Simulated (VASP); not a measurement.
A run of VASP 6.6.1:

File INCAR:

```
SYSTEM = LuBi
  PREC = Accurate
  ENCUT = 520
  EDIFF = 1E-6
  ISMEAR = 0
  SIGMA = 0.1
  LREAL = .False.
  LASPH = .True.
  NELM = 100
  ALGO = Normal
  ISIF = 2
  LWAVE = .False.
  LCHARG = .True.
  GGA = PE
  LELF = .True.
  LVHAR = .True.
  NBANDS = 27
```

File KPOINTS:

```
regular mesh
0
Gamma
  6 6 6
  0 0 0
```

File POSCAR:

```
LuBi
1.0
    0.0000000000      3.1019671000      3.1019671000
    3.1019671000      0.0000000000      3.1019671000
    3.1019671000      3.1019671000      0.0000000000
Lu Bi
1 1
Direct
    0.5000000000      0.5000000000      0.5000000000
    0.0000000000      0.0000000000      0.0000000000
```

Potentials or basis: VASP PAW PBE potentials, release 64 (Lu, Bi_d).

The run is started by

```console
$ cat potpaw_PBE.64/Lu/POTCAR potpaw_PBE.64/Bi_d/POTCAR > POTCAR
$ mpirun -np 1 vasp_std > vasp.out
```

Hardware: 1 thread of Intel(R) Xeon(R) Platinum 8488C (Sapphire Rapids) (shared host).

Q: Estimate the wall time of this run.

A: It took 38 s on 1 thread of Intel(R) Xeon(R) Platinum 8488C (Sapphire Rapids), on a shared host, peak memory 0.22 GiB. Counts: scf iterations 13, k points 16.
